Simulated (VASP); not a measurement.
# Mg: structure and properties in VASP, part 2 of 4

Wanted: the relaxed cell of Mg and its properties. The start is a computed cell from the Materials Project.

VASP 6.6.1; vdW-DF-cx; plane waves and PAW (Mg).

Still holding for the runs below: The k-mesh is coarse for a metal.

So far. Step 2 (Full relaxation (vdW-DF-cx)): It ends with forces that vanish by symmetry and a pressure of 0.02 GPa. Step 3 (Second relaxation): It ends with forces that vanish by symmetry and a pressure of 0.02 GPa. The volume moved by under 0.01 %: the run met its threshold at the first step.

## 4. Single point with fields (vdW-DF-cx)

A single point on the relaxed cell gives a clean self-consistent state, with density, ELF and potential written out.

Input file INCAR:

```
SYSTEM = Mg
PREC = Accurate
ENCUT = 400
EDIFF = 1E-06
NELM = 100
ISMEAR = -1
SIGMA = 0.05
LREAL = .FALSE.
ALGO = Normal
GGA = CX
AGGAC = 0
LUSE_VDW = .TRUE.
LASPH = .TRUE.
NBANDS = 10
LORBIT = 11
LWAVE = .FALSE.
LCHARG = .TRUE.
ISIF = 2
LELF = .TRUE.
LVHAR = .TRUE.
```

Input file POSCAR:

```
Mg
1.0
    3.1443678807      0.0000000000      0.0000000000
   -1.5721839403      2.7231024635      0.0000000000
    0.0000000000      0.0000000000     10.7554238038
Mg
4
Direct
    0.6666666667      0.3333333333      0.7500000000
    0.0000000000      0.0000000000      0.5000000000
    0.3333333333      0.6666666667      0.2500000000
    0.0000000000      0.0000000000      0.0000000000
```

Input file KPOINTS:

```
Automatic mesh
0
Gamma
7 7 2
0 0 0
```

The projector-augmented-wave data sets are Mg (PBE family, release 64).

The run is started by

```sh
$ mpirun -np 2 vasp_std
```

Log:

```text
[banner, memory and clock lines left out]
running    2 mpi-ranks, on    1 nodes
 distrk:  each k-point on    2 cores,    1 groups
 distr:  one band on    1 cores,    2 groups

 POSCAR found type information on POSCAR Mg
 POSCAR found :  1 types and       4 ions
 [... a notice as in an earlier step ...]

 [... a notice as in an earlier step ...]

 LDA part: xc-table for (Slater+PW92), standard interpolation
 POSCAR, INCAR and KPOINTS ok, starting setup
 FFT: planning ... GRIDC
 FFT: planning ... GRID_SOFT
 FFT: planning ... GRID
 WAVECAR not read
 entering main loop
       N       E                     dE             d eps       ncg     rms          rms(c)
[... 1 cycle as in an earlier step ...]
DAV:   2    -0.471784014275E+00   -0.73727E+01   -0.71346E+01   438   0.484E+01
DAV:   3    -0.686202986812E+00   -0.21442E+00   -0.21215E+00   440   0.641E+00
DAV:   4    -0.687687052782E+00   -0.14841E-02   -0.14837E-02   398   0.540E-01
DAV:   5    -0.687698385412E+00   -0.11333E-04   -0.11332E-04   406   0.548E-02    0.132E+00
DAV:   6    -0.707139799659E+00   -0.19441E-01   -0.43697E-03   378   0.508E-01    0.861E-01
DAV:   7    -0.720685358000E+00   -0.13546E-01   -0.16127E-02   346   0.103E+00    0.484E-02
DAV:   8    -0.720683207495E+00    0.21505E-05   -0.86210E-05   396   0.601E-02    0.918E-03
DAV:   9    -0.720685825341E+00   -0.26178E-05   -0.35376E-06   378   0.138E-02    0.189E-03
DAV:  10    -0.720685989653E+00   -0.16431E-06   -0.47054E-07   224   0.326E-03
   1 F= -.72068599E+00 E0= -.71402197E+00  d E =-.133280E-01
```

Run time: 37 s. Hardware: 2 MPI ranks of Intel Xeon Platinum 8488C (Sapphire Rapids), shared host; peak memory 0.59 GiB; 73 s of CPU time.

OUTCAR, selected parts (step 4):

```text
 Found     16 irreducible k-points:

   NELECT =       8.0000    total number of electrons

 E-fermi :   2.6196

Total vdW correction in eV:      3.5507587

  Total        0.0171620      0.0171620      0.0060822      0.0000000      0.0000000      0.0000000
  in kB        0.2985755      0.2985755      0.1058144      0.0000000      0.0000000      0.0000000
  external PRESSURE =       0.2343218 kB  Pullay stress =       0.0000000 kB

 POSITION                                       TOTAL-FORCE (eV/Angst)
 -----------------------------------------------------------------------------------
      1.57218      0.90770      8.06657        -0.000000      0.000000      0.000000
      0.00000      0.00000      5.37771        -0.000000      0.000000     -0.000000
     -0.00000      1.81540      2.68886         0.000000      0.000000      0.000000
      0.00000      0.00000      0.00000        -0.000000      0.000000     -0.000000
 -----------------------------------------------------------------------------------
    total drift:                                0.000000     -0.000000      0.000000

Total vdW correction in eV:      3.5507541

[... 19 parts as in an earlier step ...]
```

Numbers from this step:

* SCF cycles: 10

Valence electrons inside each PAW sphere by angular momentum. Sphere charges, by row:

```tsv
atom	s (e)	p (e)	d (e)	tot (e)
Mg1	0.211	0.122	0.011	0.344
Mg2	0.208	0.123	0.011	0.343
Mg3	0.211	0.122	0.011	0.344
Mg4	0.208	0.123	0.011	0.343
```

Valence density in the ac plane at fractional y = 0.000, with atoms of Mg within 0.2 Å of it. It is the smooth field of the valence electrons, not physical close to the nuclei.

Values in e/Å³, 24 rows by 16 columns, each cell a mean:
```
0.03 0.03 0.04 0.06 0.08 0.09 0.10 0.10 0.10 0.10 0.10 0.09 0.08 0.06 0.04 0.03
0.06 0.06 0.07 0.08 0.09 0.09 0.09 0.09 0.09 0.09 0.09 0.09 0.09 0.08 0.07 0.06
0.09 0.09 0.09 0.09 0.09 0.09 0.09 0.09 0.09 0.09 0.09 0.09 0.09 0.09 0.09 0.09
0.10 0.10 0.09 0.09 0.09 0.09 0.09 0.09 0.09 0.09 0.09 0.09 0.09 0.09 0.09 0.10
0.10 0.10 0.10 0.10 0.10 0.10 0.09 0.09 0.09 0.09 0.09 0.10 0.10 0.10 0.10 0.10
0.11 0.11 0.11 0.11 0.10 0.10 0.09 0.08 0.08 0.08 0.09 0.10 0.10 0.11 0.11 0.11
0.11 0.11 0.11 0.10 0.10 0.10 0.09 0.08 0.08 0.08 0.09 0.10 0.10 0.10 0.11 0.11
0.10 0.10 0.10 0.10 0.10 0.09 0.09 0.09 0.09 0.09 0.09 0.09 0.10 0.10 0.10 0.10
0.09 0.09 0.09 0.09 0.09 0.09 0.09 0.09 0.09 0.09 0.09 0.09 0.09 0.09 0.09 0.09
0.08 0.08 0.09 0.09 0.09 0.09 0.09 0.09 0.09 0.09 0.09 0.09 0.09 0.09 0.09 0.08
0.05 0.05 0.06 0.07 0.08 0.09 0.10 0.10 0.10 0.10 0.10 0.09 0.08 0.07 0.06 0.05
0.02 0.02 0.03 0.05 0.07 0.09 0.10 0.10 0.10 0.10 0.10 0.09 0.07 0.05 0.03 0.02
0.03 0.03 0.04 0.06 0.08 0.09 0.10 0.10 0.10 0.10 0.10 0.09 0.08 0.06 0.04 0.03
0.06 0.06 0.07 0.08 0.09 0.09 0.09 0.09 0.09 0.09 0.09 0.09 0.09 0.08 0.07 0.06
0.09 0.09 0.09 0.09 0.09 0.09 0.09 0.09 0.09 0.09 0.09 0.09 0.09 0.09 0.09 0.09
0.10 0.10 0.09 0.09 0.09 0.09 0.09 0.09 0.09 0.09 0.09 0.09 0.09 0.09 0.09 0.10
0.10 0.10 0.10 0.10 0.10 0.10 0.09 0.09 0.09 0.09 0.09 0.10 0.10 0.10 0.10 0.10
0.11 0.11 0.11 0.11 0.10 0.10 0.09 0.08 0.08 0.08 0.09 0.10 0.10 0.11 0.11 0.11
0.11 0.11 0.11 0.10 0.10 0.10 0.09 0.08 0.08 0.08 0.09 0.10 0.10 0.10 0.11 0.11
0.10 0.10 0.10 0.10 0.10 0.09 0.09 0.09 0.09 0.09 0.09 0.09 0.10 0.10 0.10 0.10
0.09 0.09 0.09 0.09 0.09 0.09 0.09 0.09 0.09 0.09 0.09 0.09 0.09 0.09 0.09 0.09
0.08 0.08 0.09 0.09 0.09 0.09 0.09 0.09 0.09 0.09 0.09 0.09 0.09 0.09 0.09 0.08
0.05 0.05 0.06 0.07 0.08 0.09 0.10 0.10 0.10 0.10 0.10 0.09 0.08 0.07 0.06 0.05
0.02 0.02 0.03 0.05 0.07 0.09 0.10 0.10 0.10 0.10 0.10 0.09 0.07 0.05 0.03 0.02
```
Columns run along a (3.1 Å), rows up along c (10.8 Å). Atoms in or near the plane, at fractional coordinates: Mg at (0.00, 0.50), Mg at (0.00, 0.00).

ELF in the ac plane at fractional y = 0.000, with atoms of Mg within 0.2 Å of it. It is the smooth field of the valence electrons, not physical close to the nuclei.

Ten even steps from '0' (0.00) to '9' (0.72), each cell a mean:
```
0002578888875200
3345677777776543
7777777777777777
8888777666777888
9998877666778899
9999886555688999
9999887656788999
8888877666778888
8887777666777788
6666777777777666
1124678888876421
0001478898874100
0002578888875200
3345677777776543
7777777777777777
8888777666777888
9998877666778899
9999886555688999
9999887656788999
8888877666778888
8887777666777788
6666777777777666
1124678888876421
0001478898874100
```
Columns run along a (3.1 Å), rows up along c (10.8 Å). Atoms in or near the plane, at fractional coordinates: Mg at (0.00, 0.50), Mg at (0.00, 0.00).

Electrostatic potential energy in the ac plane at fractional y = 0.000, with atoms of Mg within 0.2 Å of it. With pseudopotentials it is smooth inside the atoms' cores, unlike the true potential.

Ten even steps from '0' (-23 eV) to '9' (2 eV), each cell a mean:
```
0002478999874200
3346789999987643
8888999999999888
9999999999999999
9999988777889999
9999876656678999
9999877666778999
9999998888899999
9999999999999999
6678899999998876
1124678999876421
0001468999864100
0002478999874200
3346789999987643
8888999999999888
9999999999999999
9999988777889999
9999876656678999
9999877666778999
9999998888899999
9999999999999999
6678899999998876
1124678999876421
0001468999864100
```
Columns run along a (3.1 Å; values clipped at the 3rd and 97th percentile), rows up along c (10.8 Å). Atoms in or near the plane, at fractional coordinates: Mg at (0.00, 0.50), Mg at (0.00, 0.00).

In this run the pressure is 0.02 GPa, small enough to go on.

## 5. Bands along the symmetry lines (vdW-DF-cx)

The mesh alone shows little of the dispersion and can miss band extrema, so KPOINTS_OPT adds a path through the symmetry points after the self-consistent cycle.

Edit INCAR of step 4 so:

```diff
@@ -13,8 +13,6 @@
 LASPH = .TRUE.
-NBANDS = 10
+NBANDS = 18
 LORBIT = 11
 LWAVE = .FALSE.
-LCHARG = .TRUE.
-ISIF = 2
-LELF = .TRUE.
-LVHAR = .TRUE.
+LCHARG = .FALSE.
+KPAR = 2
```

POSCAR is that of step 4.

KPOINTS is that of step 4.

Input file KPOINTS_OPT:

```
Line mode
16
Line-mode
Reciprocal
  0.00000000   0.00000000   0.00000000 GAMMA
  0.50000000   0.00000000   0.00000000 M

  0.50000000   0.00000000   0.00000000 M
  0.33333333   0.33333333   0.00000000 K

  0.33333333   0.33333333   0.00000000 K
  0.00000000   0.00000000   0.00000000 GAMMA

  0.00000000   0.00000000   0.00000000 GAMMA
  0.00000000   0.00000000   0.50000000 A

  0.00000000   0.00000000   0.50000000 A
  0.50000000   0.00000000   0.50000000 L

  0.50000000   0.00000000   0.50000000 L
  0.33333333   0.33333333   0.50000000 H

  0.33333333   0.33333333   0.50000000 H
  0.00000000   0.00000000   0.50000000 A

  0.50000000   0.00000000   0.50000000 L
  0.50000000   0.00000000   0.00000000 M

  0.33333333   0.33333333   0.00000000 K
  0.33333333   0.33333333   0.50000000 H
```

The run is started by

```sh
$ mpirun -np 2 vasp_std
```

Log:

```text
[... set-up lines as in an earlier step ...]
 entering main loop
       N       E                     dE             d eps       ncg     rms          rms(c)
DAV:   1     0.802433281060E+01    0.80243E+01   -0.22092E+03   584   0.256E+02
DAV:   2    -0.433303081526E+00   -0.84576E+01   -0.81440E+01   764   0.430E+01
DAV:   3    -0.686416949284E+00   -0.25311E+00   -0.24809E+00   728   0.503E+00
DAV:   4    -0.687686363142E+00   -0.12694E-02   -0.12692E-02   722   0.419E-01
DAV:   5    -0.687698342866E+00   -0.11980E-04   -0.11979E-04   714   0.422E-02    0.132E+00
DAV:   6    -0.707138412809E+00   -0.19440E-01   -0.40629E-03   636   0.283E-01    0.861E-01
DAV:   7    -0.720680648773E+00   -0.13542E-01   -0.15089E-02   620   0.572E-01    0.485E-02
DAV:   8    -0.720682722776E+00   -0.20740E-05   -0.13174E-04   712   0.410E-02    0.922E-03
DAV:   9    -0.720685752083E+00   -0.30293E-05   -0.35949E-06   732   0.797E-03    0.219E-03
DAV:  10    -0.720685993372E+00   -0.24129E-06   -0.37555E-07   392   0.203E-03
   1 F= -.72068599E+00 E0= -.71402196E+00  d E =-.133281E-01
 Start KPOINTS_OPT (optional k-point list driver)
k-point batch [1-16\144]
       N       E                     dE             ncg
DAV:   1     0.101836586747E+02   -0.21667E+04      576
DAV:   2    -0.110709862462E+03   -0.12089E+03      754
DAV:   3    -0.113596445820E+03   -0.28866E+01      840
DAV:   4    -0.113610567278E+03   -0.14121E-01      670
DAV:   5    -0.113610714130E+03   -0.14685E-03      748
DAV:   6    -0.113610716345E+03   -0.22151E-05      752
DAV:   7    -0.113610716380E+03   -0.34826E-07      650
[...]
k-point batch [129-144\144]
       N       E                     dE             ncg
DAV:   1     0.447648472452E+03   -0.43305E+04      576
DAV:   2     0.317252005339E+03   -0.13040E+03      706
DAV:   3     0.311365332115E+03   -0.58867E+01      644
DAV:   4     0.311330395216E+03   -0.34937E-01      596
DAV:   5     0.311330054319E+03   -0.34090E-03      670
DAV:   6     0.311330048993E+03   -0.53258E-05      608
DAV:   7     0.311330048909E+03   -0.83585E-07      502
```

The job ended after 90 s (2 MPI ranks; peak memory 0.82 GiB; 3 min of CPU time).

From OUTCAR (step 5):

```text
   k-points           NKPTS =     16   k-points in BZ     NKDIM =     16   number of bands    NBANDS=     18

   NELECT =       8.0000    total number of electrons

 E-fermi :   2.6196

 k-point     1 :       0.0000    0.0000    0.0000
  band No.  band energies     occupation
      1      -4.2660      2.00000
      2      -2.9734      2.00000
      3      -2.9694      2.00000
      4       0.6989      2.00000
      5       0.9503      2.00000
      6       6.8959      0.00000
      7       6.8997      0.00000
      8      14.0360      0.00000
      9      14.1556      0.00000
     10      14.1556      0.00000
    ...

Total vdW correction in eV:      3.5507584

  Total        0.0171551      0.0171551      0.0061052      0.0000000      0.0000000      0.0000000
  in kB        0.2984544      0.2984544      0.1062156      0.0000000      0.0000000      0.0000000
  external PRESSURE =       0.2343748 kB  Pullay stress =       0.0000000 kB

 POSITION                                       TOTAL-FORCE (eV/Angst)
 -----------------------------------------------------------------------------------
      1.57218      0.90770      8.06657         0.000000      0.000000      0.000000
      0.00000      0.00000      5.37771         0.000000      0.000000     -0.000000
     -0.00000      1.81540      2.68886        -0.000000      0.000000     -0.000000
      0.00000      0.00000      0.00000         0.000000      0.000000     -0.000000
 -----------------------------------------------------------------------------------
    total drift:                                0.000000     -0.000000      0.000000

  FREE ENERGIE OF THE ION-ELECTRON SYSTEM (eV)
  ---------------------------------------------------
  free  energy   TOTEN  =        -0.7206859934 eV

  energy  without entropy=       -0.7073579272  energy(sigma->0) =       -0.71402196

Total vdW correction in eV:      3.5507546

[... 11 parts as in an earlier step ...]

[... 5 further parts left out ...]
```

Numbers from this step:

| Property | Result |
| --- | --- |
| bands | 18 |
| pressure | 0.02344 GPa |

Electronic bands along the path, in eV, zero at the Fermi level; # counts the bands kept:

```tsv
point	#1	#2	#3	#4	#5	#6	#7	#8
Γ	-6.89	-5.59	-5.59	-1.92	-1.67	4.28	4.28	11.42
0.47 of the way	-5.79	-4.51	-4.50	-0.90	-0.62	4.40	4.95	5.42
M	-1.98	-1.93	-1.02	-0.96	-0.39	-0.33	2.71	2.87
0.47 of the way	-1.63	-1.58	-0.68	-0.63	-0.04	0.01	2.88	3.04
K	-0.41	-0.41	-0.34	0.33	0.52	0.52	1.20	1.20
0.53 of the way	-5.42	-4.15	-4.14	-0.56	-0.28	4.52	5.01	5.22
Γ	-6.89	-5.59	-5.59	-1.92	-1.67	4.28	4.28	11.42
0.47 of the way	-6.81	-6.12	-4.92	-2.90	-0.57	2.67	5.99	10.15
A	-6.56	-6.56	-4.00	-4.00	0.98	0.98	8.05	8.05
0.53 of the way	-5.13	-5.13	-2.61	-2.61	2.20	2.20	4.08	4.08
L	-1.73	-1.73	-1.57	-1.57	0.67	0.67	1.14	1.14
0.53 of the way	-1.28	-1.28	-1.11	-1.11	1.09	1.09	1.51	1.51
H	-0.23	-0.23	-0.08	-0.08	0.03	0.03	1.96	1.96
0.53 of the way	-5.10	-5.10	-2.58	-2.58	2.25	2.25	4.96	4.96
A	-6.56	-6.56	-4.00	-4.00	0.98	0.98	8.05	8.05
jump to L	-1.73	-1.73	-1.57	-1.57	0.67	0.67	1.14	1.14
0.47 of the way	-1.89	-1.85	-1.34	-1.28	0.09	0.15	1.81	1.84
M	-1.98	-1.93	-1.02	-0.96	-0.39	-0.33	2.71	2.87
jump to K	-0.41	-0.41	-0.34	0.33	0.52	0.52	1.20	1.20
0.47 of the way	-0.35	-0.35	-0.28	0.19	0.29	0.29	1.53	1.53
H	-0.23	-0.23	-0.08	-0.08	0.03	0.03	1.96	1.96
```

There is no gap at this level.

Of the bands kept, 4 cross the Fermi level on this path.

## 6. Total and projected DOS (vdW-DF-cx)

A density of states needs more k-points than a total energy; ISMEAR = -5 takes tetrahedra, and LORBIT projects the states on the PAW spheres. The mesh is finer than in the run before.

Edit INCAR of step 5 so:

```diff
@@ -5,3 +5,3 @@
 NELM = 100
-ISMEAR = -1
+ISMEAR = -5
 SIGMA = 0.05
@@ -18 +18,2 @@
 KPAR = 2
+NEDOS = 2001
```

POSCAR is that of step 5.

Input file KPOINTS:

```
Automatic mesh
0
Gamma
10 10 3
0 0 0
```

The run is started by

```sh
$ mpirun -np 2 vasp_std
```

Log:

```text
[... set-up lines as in an earlier step ...]
 entering main loop
       N       E                     dE             d eps       ncg     rms          rms(c)
DAV:   1     0.808765216123E+01    0.80877E+01   -0.20070E+03  1016   0.248E+02
DAV:   2    -0.348174823834E+00   -0.84358E+01   -0.80841E+01  1324   0.422E+01
DAV:   3    -0.587975724895E+00   -0.23980E+00   -0.23732E+00  1262   0.493E+00
DAV:   4    -0.589242666078E+00   -0.12669E-02   -0.12802E-02  1262   0.423E-01
DAV:   5    -0.589255507900E+00   -0.12842E-04   -0.12869E-04  1266   0.442E-02    0.137E+00
DAV:   6    -0.610159717299E+00   -0.20904E-01   -0.43789E-03  1204   0.292E-01    0.894E-01
DAV:   7    -0.623980686849E+00   -0.13821E-01   -0.16209E-02  1070   0.592E-01    0.515E-02
DAV:   8    -0.624030978292E+00   -0.50291E-04   -0.13520E-04  1240   0.423E-02    0.906E-03
DAV:   9    -0.624041250285E+00   -0.10272E-04   -0.27273E-06  1220   0.709E-03    0.226E-03
DAV:  10    -0.624040760456E+00    0.48983E-06   -0.19656E-07   740   0.177E-03
   1 F= -.62404076E+00 E0= -.62404076E+00  d E =0.000000E+00
 -----------------------------------------------------------------------------
|                                                                             |
|           W    W    AA    RRRRR   N    N  II  N    N   GGGG   !!!           |
|           W    W   A  A   R    R  NN   N  II  NN   N  G    G  !!!           |
|           W    W  A    A  R    R  N N  N  II  N N  N  G       !!!           |
|           W WW W  AAAAAA  RRRRR   N  N N  II  N  N N  G  GGG   !            |
|           WW  WW  A    A  R   R   N   NN  II  N   NN  G    G                |
|           W    W  A    A  R    R  N    N  II  N    N   GGGG   !!!           |
|                                                                             |
|     Tetrahedron method does not include variations of the Fermi             |
|     occupations, so forces and stress will be inaccurate. We suggest        |
|     using a different smearing scheme ISMEAR = 1 or 2 for metals in         |
|     relaxations.                                                            |
|                                                                             |
 -----------------------------------------------------------------------------
```

Run time: 68 s. Hardware: 2 MPI ranks; peak memory 0.84 GiB.

From OUTCAR (step 6):

```text
   k-points           NKPTS =     28   k-points in BZ     NKDIM =     28   number of bands    NBANDS=     18

   NELECT =       8.0000    total number of electrons

 E-fermi :   2.7048

 k-point     1 :       0.0000    0.0000    0.0000
  band No.  band energies     occupation
      1      -4.2653      2.00000
      2      -2.9720      2.00000
      3      -2.9696      2.00000
      4       0.7011      2.00000
      5       0.9491      2.24266
      6       6.8969      0.00000
      7       6.9000      0.00000
      8      14.0387      0.00000
      9      14.1555      0.00000
     10      14.1555      0.00000
    ...

Total vdW correction in eV:      3.5490347

  Total        0.1731397      0.1731397     -0.7955600      0.0000000      0.0000000      0.0000000
  in kB        3.0121902      3.0121902    -13.8407185      0.0000000      0.0000000      0.0000000
  external PRESSURE =      -2.6054461 kB  Pullay stress =       0.0000000 kB

 POSITION                                       TOTAL-FORCE (eV/Angst)
 -----------------------------------------------------------------------------------
      1.57218      0.90770      8.06657        -0.000000      0.000000     -0.000000
      0.00000      0.00000      5.37771         0.000000      0.000000     -0.000000
     -0.00000      1.81540      2.68886         0.000000     -0.000000      0.000000
      0.00000      0.00000      0.00000         0.000000      0.000000     -0.000000
 -----------------------------------------------------------------------------------
    total drift:                                0.000000     -0.000000      0.000000

  FREE ENERGIE OF THE ION-ELECTRON SYSTEM (eV)
  ---------------------------------------------------
  free  energy   TOTEN  =        -0.6240407605 eV

  energy  without entropy=       -0.6240407605  energy(sigma->0) =       -0.62404076

Total vdW correction in eV:      3.5490310

[... 7 parts as in an earlier step ...]

[... 9 further parts left out ...]
```

With tetrahedra the forces and stress of a metal are not exact derivatives of the energy.

This step gave:

| Property | Result |
| --- | --- |
| irreducible k-points | 28 |
| free energy (TOTEN) | -0.6240 eV |
| Fermi energy | 2.705 eV |
| pressure | -0.2605 GPa |
| DOS at the Fermi level | 1.633 states/eV/cell |

The density of states has structure finer than the step of the table below, so its rows give means over 0.5 eV, whole bins alone (the curve runs from -8.00 to 4.60 eV). Peaks (eV: height): total 0.30: 2.63, 0.74: 2.69, 2.77: 3.15, 3.91: 2.83; Mg s 0.74: 0.188, 1.45: 0.162, 2.77: 0.244, 3.91: 0.186; Mg p 0.30: 0.227, 0.74: 0.234, 2.77: 0.250, 3.91: 0.233; Mg d 0.74: 0.0556, 1.45: 0.0656, 2.77: 0.106, 3.91: 0.119.

States under -8.0 eV and over 4.6 eV are left out. Density of states against energy, zero at the Fermi level; means over each step; values in states/eV/cell:

```tsv
energy (eV)	total	Mg s	Mg p	Mg d
-7.5	0	0	0	0
-7.0	0.0515	0.00886	1.3e-4	0
-6.5	0.387	0.0646	0.00299	0
-6.0	0.592	0.0939	0.00948	0
-5.5	0.758	0.115	0.0176	0
-5.0	0.880	0.125	0.0271	0.00102
-4.5	1.07	0.144	0.0401	0.00201
-4.0	1.11	0.139	0.0499	0.00257
-3.5	1.15	0.135	0.0604	0.00376
-3.0	1.33	0.140	0.0815	0.00569
-2.5	1.59	0.145	0.113	0.00824
-2.0	1.62	0.131	0.127	0.0101
-1.5	1.57	0.108	0.137	0.0120
-1.0	1.78	0.108	0.167	0.0169
-0.5	1.44	0.0842	0.138	0.0177
0.0	1.65	0.120	0.140	0.0272
0.5	2.21	0.176	0.180	0.0435
1.0	1.80	0.122	0.159	0.0388
1.5	1.58	0.0955	0.141	0.0415
2.0	1.87	0.0983	0.168	0.0573
2.5	2.24	0.142	0.194	0.0732
3.0	2.25	0.143	0.196	0.0798
3.5	1.82	0.100	0.164	0.0730
4.0	2.31	0.146	0.199	0.0980
```

The finer mesh and the other smearing move the Fermi level by +0.09 eV from the 7×7×2 run, one measure of the sampling error in the zero of the bands above.

[end of part 2 of 4]

[Lines on the potential files, build, host, timing and source positions are cut from VASP's logs without a mark.]

[Logs are printed without paths, hosts, clocks, repeated set-up lines and the standing remarks that a program may print on its own settings, such as how far it seeks lower states.]

[Hosts, paths, dates, database ids (printed as entryN), source tags and the programs' standing remarks are cut or masked in the printed files.]

[A measured line is paired with the nearest computed mode of its activity, which favours agreement.]

[In band tables of VASP the shares of atoms and orbitals are scaled to a sum of 1 inside the atoms' spheres.]
